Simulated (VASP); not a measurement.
# LiCNO (R3m) in VASP: single point with PBEsol

Aim: the single point of LiCNO with PBEsol.

All numbers are computed with VASP 6.6.1; they aren't measurements. Logs are shortened: lines on timing, memory, paths and dates and some standing lists are left out, and cuts for length are marked.

## (1) The cell of the first run

It takes space group R3m (No. 160, trigonal). Conventional cell: a = 3.288 Å, b = 3.288 Å, c = 14.286 Å, α = 90.00°, β = 90.00°, γ = 120.00°. Within 3.0 Å of Li (site symmetry 3m) lie 3 N at 2.18 Å and 3 O at 2.28 Å and 3 C at 2.96 Å. Within 1.6 Å of C (site symmetry 3m) lie 1 N at 1.19 Å and 1 O at 1.23 Å. Within 1.6 Å of N (site symmetry 3m) lie 1 C at 1.19 Å. Within 1.6 Å of O (site symmetry 3m) lie 1 C at 1.23 Å.

## (2) Single point, PBEsol

Input file INCAR:

```
SYSTEM = LiCNO
PREC = Accurate
ENCUT = 750
EDIFF = 1E-6
ISMEAR = 0
SIGMA = 0.05
LREAL = .FALSE.
LASPH = .TRUE.
NELM = 120
ALGO = Normal
ISIF = 2
LWAVE = .FALSE.
LCHARG = .FALSE.
GGA = PS
NBANDS = 17
GGA_COMPAT = .FALSE.
```

Input file KPOINTS:

```
regular mesh
0
G
  9 9 9
  0 0 0
```

Input file POSCAR:

```
LiCNO
1.0
    1.6439881806      0.9491570186      4.7620539288
   -1.6439881806      0.9491570186      4.7620539288
    0.0000000000     -1.8983140372      4.7620539288
Li C N O
1 1 1 1
Direct
    0.0052590000      0.0052590000      0.0052590000
    0.4974620000      0.4974620000      0.4974620000
    0.4139600000      0.4139600000      0.4139600000
    0.5833190000      0.5833190000      0.5833190000
```

Potentials or basis: VASP PAW PBE potentials, release 64 (Li_sv, C, N, O).

Run with:

```console
$ cat potpaw_PBE.64/Li_sv/POTCAR potpaw_PBE.64/C/POTCAR potpaw_PBE.64/N/POTCAR potpaw_PBE.64/O/POTCAR > POTCAR
$ mpirun -np 1 vasp_std > vasp.out
```

OUTCAR:

```text
SYSTEM = LiCNO
   PREC = Accurate
   ENCUT = 750
   EDIFF = 1E-6
   ISMEAR = 0
   LREAL = .FALSE.
   LASPH = .TRUE.
   NELM = 120
   ISIF = 2
   GGA = PS

 ion  position               nearest neighbor table
   1  0.005  0.005  0.005-   3 2.18   3 2.18   3 2.18   4 2.28   4 2.28   4 2.28
   2  0.497  0.497  0.497-   3 1.19   4 1.23
   3  0.414  0.414  0.414-   2 1.19   1 2.18   1 2.18   1 2.18
   4  0.583  0.583  0.583-   2 1.23   1 2.28   1 2.28   1 2.28

  LATTYP: Found a trigonal (rhomboedric) cell.
 ALAT       =     5.1264757685
 COS(alpha) =     0.7943211859

  Lattice vectors:

 A1 = (   1.6439881806,   0.9491570186,   4.7620539288)
 A2 = (  -1.6439881806,   0.9491570186,   4.7620539288)
 A3 = (   0.0000000000,  -1.8983140372,   4.7620539288)

Analysis of symmetry for initial positions (statically):
=====================================================================
 Subroutine PRICEL returns:
 Original cell was already a primitive cell.

 Routine SETGRP: Setting up the symmetry group for a
 trigonal (rhombohedral) supercell.

 Subroutine GETGRP returns: Found  6 space group operations
 (whereof  6 operations were pure point group operations)
 out of a pool of 12 trial point group operations.

The static configuration has the point symmetry C_3v.

Analysis of symmetry for dynamics (positions and initial velocities):
=====================================================================
 Subroutine PRICEL returns:
 Original cell was already a primitive cell.

 Routine SETGRP: Setting up the symmetry group for a
 trigonal (rhombohedral) supercell.

 Subroutine GETGRP returns: Found  6 space group operations
 (whereof  6 operations were pure point group operations)
 out of a pool of 12 trial point group operations.

The dynamic configuration has the point symmetry C_3v.

 Subroutine INISYM returns: Found  6 space group operations
 (whereof  6 operations are pure point group operations),
 and found     1 'primitive' translations

----------------------------------------------------------------------------------------

                                     Primitive cell

  volume of cell :      44.5843

  direct lattice vectors                    reciprocal lattice vectors
     1.643988181  0.949157019  4.762053929     0.304138440  0.175594410  0.069997807
    -1.643988181  0.949157019  4.762053929    -0.304138440  0.175594410  0.069997807
     0.000000000 -1.898314037  4.762053929     0.000000000 -0.351188820  0.069997807

  length of vectors
     5.126475768  5.126475768  5.126475768     0.358096747  0.358096747  0.358096747

  position of ions in fractional coordinates (direct lattice)
     0.005259000  0.005259000  0.005259000
     0.497462000  0.497462000  0.497462000
     0.413960000  0.413960000  0.413960000
     0.583319000  0.583319000  0.583319000

  ion indices of the primitive-cell ions
   primitive index   ion index
                 1           1
                 2           2
                 3           3
                 4           4

----------------------------------------------------------------------------------------

 KPOINTS: regular mesh

Automatic generation of k-mesh.
 Grid dimensions read from file:
 generate k-points for:    9    9    9

 Generating k-lattice:

  Cartesian coordinates                     Fractional coordinates (reciprocal lattice)
     0.033793160  0.019510490  0.007777534     0.111111111  0.000000000 -0.000000000
    -0.033793160  0.019510490  0.007777534     0.000000000  0.111111111 -0.000000000
     0.000000000 -0.039020980  0.007777534    -0.000000000 -0.000000000  0.111111111

  Length of vectors
     0.039788527  0.039788527  0.039788527

  Shift w.r.t. Gamma in fractional coordinates (k-lattice)
     0.000000000  0.000000000  0.000000000

 Subroutine IBZKPT returns following result:
 ===========================================

 Found     85 irreducible k-points:

 Following reciprocal coordinates:
            Coordinates               Weight
  0.000000  0.000000  0.000000      1.000000
  0.111111  0.000000  0.000000      6.000000
  0.222222 -0.000000  0.000000      6.000000
  0.333333  0.000000  0.000000      6.000000
  0.444444 -0.000000  0.000000      6.000000
  0.111111  0.111111  0.000000      6.000000
[... 16 lines left out ...]
 -0.333333  0.333333  0.000000      6.000000
  0.444444  0.444444  0.000000      6.000000
 [... further k-points ...]
   k-points           NKPTS =     85   k-points in BZ     NKDIM =     85   number of bands    NBANDS=     17
   number of dos      NEDOS =    301   number of ions     NIONS =      4
   total plane-waves  NPLWV = 110592
   dimension x,y,z NGX =    48 NGY =   48 NGZ =   48
   dimension x,y,z NGXF=    96 NGYF=   96 NGZF=   96
   ions per type =               1   1   1   1
   NGX,Y,Z   is equivalent  to a cutoff of  15.57, 15.57, 15.57 a.u.
   NGXF,Y,Z  is equivalent  to a cutoff of  31.13, 31.13, 31.13 a.u.
 SYSTEM =  LiCNO
   PREC   = accura    normal or accurate (medium, high low for compatibility)
   ISTART =      0    job   : 0-new  1-cont  2-samecut
   ICHARG =      2    charge: 1-file 2-atom 10-const
   ISPIN  =      1    spin polarized calculation?
   LNONCOLLINEAR =      F non collinear calculations
   LSORBIT =      F    spin-orbit coupling
   LASPH  =      T    aspherical Exc in radial PAW
   ENCUT  =  750.0 eV  55.12 Ry    7.42 a.u.  11.45 11.45 11.45*2*pi/ulx,y,z
   NELM   =    120;   NELMIN=  2; NELMDL= -5     # of ELM steps
   EDIFF  = 0.1E-05   stopping-criterion for ELM
   LREAL  =      F    real-space projection
   EDIFFG = 0.1E-04   stopping-criterion for IOM
   NSW    =      0    number of steps for IOM
   IBRION =     -1    ionic relax: 0-MD 1-quasi-New 2-CG
   NFREE  =      0    steps in history (QN), initial steepest desc. (CG)
   ISIF   =      2    stress and relaxation
   ISYM   =      2    0-nonsym 1-usesym 2-fastsym
   POTIM  = 0.5000    time-step for ionic-motion
   TEBEG  =    0.0;   TEEND  =   0.0 temperature during run
   PSTRESS=    0.0 pullay stress
   NELECT =      18.0000    total number of electrons
   NUPDOWN=      -1.0000    fix difference up-down
   EMIN   =  10.00;   EMAX   =-10.00  energy-range for DOS
   EFERMI =   0.00;   METHOD = LEGACY
   ISMEAR =     0;   SIGMA  =   0.05  broadening in eV -4-tet -1-fermi 0-gaus
   EFERMI_NEDOS =   21; number of points for ismear=-14 and -15
   IALGO  =     38    algorithm
   IMIX   =      4    mixing-type and parameters
     AMIX     =   0.40;   BMIX     =  1.00
     AMIX_MAG =   1.60;   BMIX_MAG =  1.00
  volume/ion in A,a.u.               =      11.15        75.22
  Fermi-wavevector in a.u.,A,eV,Ry     =   1.209962  2.286496 19.919023  1.464007
  Thomas-Fermi vector in A             =   2.345523
   LORBIT       =      0    0 simple, 1 ext, 2 COOP (PROOUT), +10 PAW based schemes
   GGA     = PS    functional components
   LHFCALC =     F    Hartree Fock is set to
   AEXX    =    0.0000 exact exchange contribution
   IVDW    =     0    specifies the selected vdW correction
   LEPSILON=     F    determine dielectric tensor
   LRPA    =     F    only Hartree local field effects (RPA)
 non-spin polarized calculation
 Gauss-broadening in eV      SIGMA  =   0.05
  energy-cutoff  :      750.00
  volume of cell :       44.58
 maximum number of plane-waves:      2109
 NGX is ok and might be reduce to    48
   NGX = 23   NGY = 23   NGZ = 23

 number of electron      17.9999998 magnetization

 Free energy of the ion-electron system (eV)
  ---------------------------------------------------
  ext. energy  EPLUGINS =         0.00000000
  ---------------------------------------------------
  free energy    TOTEN  =       -29.34261125 eV

  energy without entropy =      -29.34261125  energy(sigma->0) =      -29.34261125

 E-fermi :   0.2462     XC(G=0):  -9.1607

 val. band max:       -0.0232565987   @ k =   0.4444   0.4444   0.4444
 cond. band min:       4.6125594312   @ k =   0.0000   0.0000   0.0000
 fundamental gap:      4.6358160299
 Fermi energy:         0.2462129143

 k-point     1 :       0.0000    0.0000    0.0000
  band No.  band energies     occupation
      1     -42.5751      2.00000
      2     -20.9894      2.00000
      3     -16.2540      2.00000
      4      -7.2593      2.00000
      5      -3.8845      2.00000
      6      -3.8845      2.00000
[... 9 lines left out ...]
     16      15.0245      0.00000
     17      15.0245      0.00000

 k-point     2 :       0.1111    0.0000    0.0000
  band No.  band energies     occupation
      1     -42.5743      2.00000
      2     -20.9663      2.00000
      3     -16.2227      2.00000
      4      -7.2099      2.00000
      5      -4.1391      2.00000
      6      -3.9226      2.00000
[... 9 lines left out ...]
     16      14.4501      0.00000
     17      15.0740      0.00000

 k-point     3 :       0.2222   -0.0000    0.0000
  band No.  band energies     occupation
      1     -42.5722      2.00000
      2     -20.9073      2.00000
      3     -16.1411      2.00000
      4      -7.0799      2.00000
      5      -4.7175      2.00000
      6      -4.0169      2.00000
[... 9 lines left out ...]
     16      13.9908      0.00000
     17      15.1039      0.00000

 k-point     4 :       0.3333    0.0000    0.0000
  band No.  band energies     occupation
      1     -42.5698      2.00000
      2     -20.8390      2.00000
      3     -16.0441      2.00000
      4      -6.9200      2.00000
      5      -5.3061      2.00000
      6      -4.1209      2.00000
[... 9 lines left out ...]
     16      13.9628      0.00000
     17      15.0475      0.00000

 k-point     5 :       0.4444   -0.0000    0.0000
  band No.  band energies     occupation
      1     -42.5683      2.00000
      2     -20.7938      2.00000
      3     -15.9781      2.00000
      4      -6.8032      2.00000
      5      -5.6697      2.00000
      6      -4.1869      2.00000
[... 9 lines left out ...]
     16      13.8012      0.00000
     17      14.9794      0.00000

 k-point     6 :       0.1111    0.1111    0.0000
  band No.  band energies     occupation
      1     -42.5743      2.00000
      2     -20.9657      2.00000
      3     -16.2256      2.00000
      4      -7.1914      2.00000
      5      -4.1255      2.00000
      6      -3.9426      2.00000
[... 9 lines left out ...]
     16      14.5625      0.00000
     17      14.9762      0.00000

 k-point     7 :       0.2222    0.1111    0.0000
  band No.  band energies     occupation
      1     -42.5728      2.00000
      2     -20.9241      2.00000
      3     -16.1713      2.00000
      4      -7.0854      2.00000
      5      -4.5224      2.00000
      6      -4.0355      2.00000
[... 9 lines left out ...]
     16      13.9803      0.00000
     17      15.0800      0.00000

 k-point     8 :       0.3333    0.1111    0.0000
  band No.  band energies     occupation
      1     -42.5706      2.00000
      2     -20.8602      2.00000
      3     -16.0822      2.00000
      4      -6.9316      2.00000
      5      -5.0651      2.00000
      6      -4.1825      2.00000
[... 9 lines left out ...]
     16      13.8652      0.00000
     17      15.0125      0.00000
[... 203 lines left out ...]
      1     -42.5688      2.00000
      2     -20.8089      2.00000
      3     -15.9999      2.00000
      4      -6.8576      2.00000
      5      -5.2770      2.00000
      6      -4.5038      2.00000
[... 9 lines left out ...]
     16      14.0086      0.00000
     17      15.1498      0.00000

 k-point    20 :       0.3333    0.3333    0.0000
  band No.  band energies     occupation
      1     -42.5698      2.00000
      2     -20.8342      2.00000
      3     -16.0648      2.00000
      4      -6.7695      2.00000
      5      -5.2635      2.00000
      6      -4.2458      2.00000
[... 9 lines left out ...]
     16      14.0171      0.00000
     17      15.4734      0.00000

 k-point    21 :       0.4444    0.3333    0.0000
  band No.  band energies     occupation
      1     -42.5686      2.00000
      2     -20.7992      2.00000
      3     -16.0167      2.00000
      4      -6.6581      2.00000
      5      -5.4532      2.00000
      6      -4.4390      2.00000
[... 9 lines left out ...]
     16      13.9803      0.00000
     17      15.7694      0.00000

 k-point    22 :      -0.4444    0.3333   -0.0000
  band No.  band energies     occupation
      1     -42.5676      2.00000
      2     -20.7695      2.00000
      3     -15.9687      2.00000
      4      -6.5954      2.00000
      5      -5.4338      2.00000
      6      -4.8074      2.00000
[... 9 lines left out ...]
     16      13.8077      0.00000
     17      16.2142      0.00000

 k-point    23 :      -0.3333    0.3333    0.0000
  band No.  band energies     occupation
      1     -42.5672      2.00000
      2     -20.7592      2.00000
      3     -15.9436      2.00000
      4      -6.6257      2.00000
      5      -5.2135      2.00000
      6      -5.1364      2.00000
[... 9 lines left out ...]
     16      13.5666      0.00000
     17      16.1880      0.00000

 k-point    24 :       0.4444    0.4444    0.0000
  band No.  band energies     occupation
      1     -42.5683      2.00000
      2     -20.7872      2.00000
      3     -16.0058      2.00000
      4      -6.5858      2.00000
      5      -5.6348      2.00000
      6      -4.3470      2.00000
[... 9 lines left out ...]
     16      14.0468      0.00000
     17      15.7052      0.00000

 [... further k-points ...]
[... 5 lines left out ...]
  --------------------------------------------------------------------------------------
  -------------------------------------------------------------------------------------
  Total       -0.4524841     -0.4524841     -0.4000895      0.0000000      0.0000000      0.0000000
  in kB      -16.2604124    -16.2604124    -14.3775673      0.0000000      0.0000000      0.0000000
  external PRESSURE =     -15.6327974 kB  Pullay stress =       0.0000000 kB

 VOLUME and BASIS-vectors are now :
 -----------------------------------------------------------------------------
  energy-cutoff  :      750.00
  volume of cell :       44.58
      direct lattice vectors                 reciprocal lattice vectors
     1.643988181  0.949157019  4.762053929     0.304138440  0.175594410  0.069997807
    -1.643988181  0.949157019  4.762053929    -0.304138440  0.175594410  0.069997807
     0.000000000 -1.898314037  4.762053929     0.000000000 -0.351188820  0.069997807

 POSITION                                       TOTAL-FORCE (eV/Angst)
 -----------------------------------------------------------------------------------
      0.00000      0.00000      0.07513         0.000000      0.000000      0.064620
      0.00000      0.00000      7.10682         0.000000      0.000000      0.159360
      0.00000      0.00000      5.91390         0.000000     -0.000000     -0.090625
      0.00000      0.00000      8.33339         0.000000      0.000000     -0.133354
 -----------------------------------------------------------------------------------
    total drift:                                0.000000      0.000000      0.000060

  FREE ENERGIE OF THE ION-ELECTRON SYSTEM (eV)
  ---------------------------------------------------
  free  energy   TOTEN  =       -29.3426112550 eV

  energy  without entropy=      -29.3426112550  energy(sigma->0) =      -29.34261125
```

Wall time 3.8 min (1 thread of Intel Xeon 8481C, shared host); peak memory 0.39 GiB.

What came out:

```
Free energy            : -29.3426 eV
Pressure               : -1.6 GPa
Largest force          : 0.159 eV/Å
Band gap on the k mesh : 4.64 eV (least direct gap 4.79 eV)
```

Forces in eV/Å, atoms in the order of the input:
```
Li   0.000  0.000  0.065
C    0.000  0.000  0.159
N    0.000  0.000 -0.091
O    0.000  0.000 -0.133
```

Levels at points of the mesh, in eV from the valence-band top:
```csv
k point,band 6,band 7,band 8,band 9,band 10,band 11,band 12,band 13
"(0.00, 0.00, 0.00)",-3.86,-3.28,-0.15,-0.15,4.64,7.87,7.87,9.29
```

Caveat: the PAW data sets were made with another functional, which shifts forces and pressure a little. A k mesh can miss the band edges.
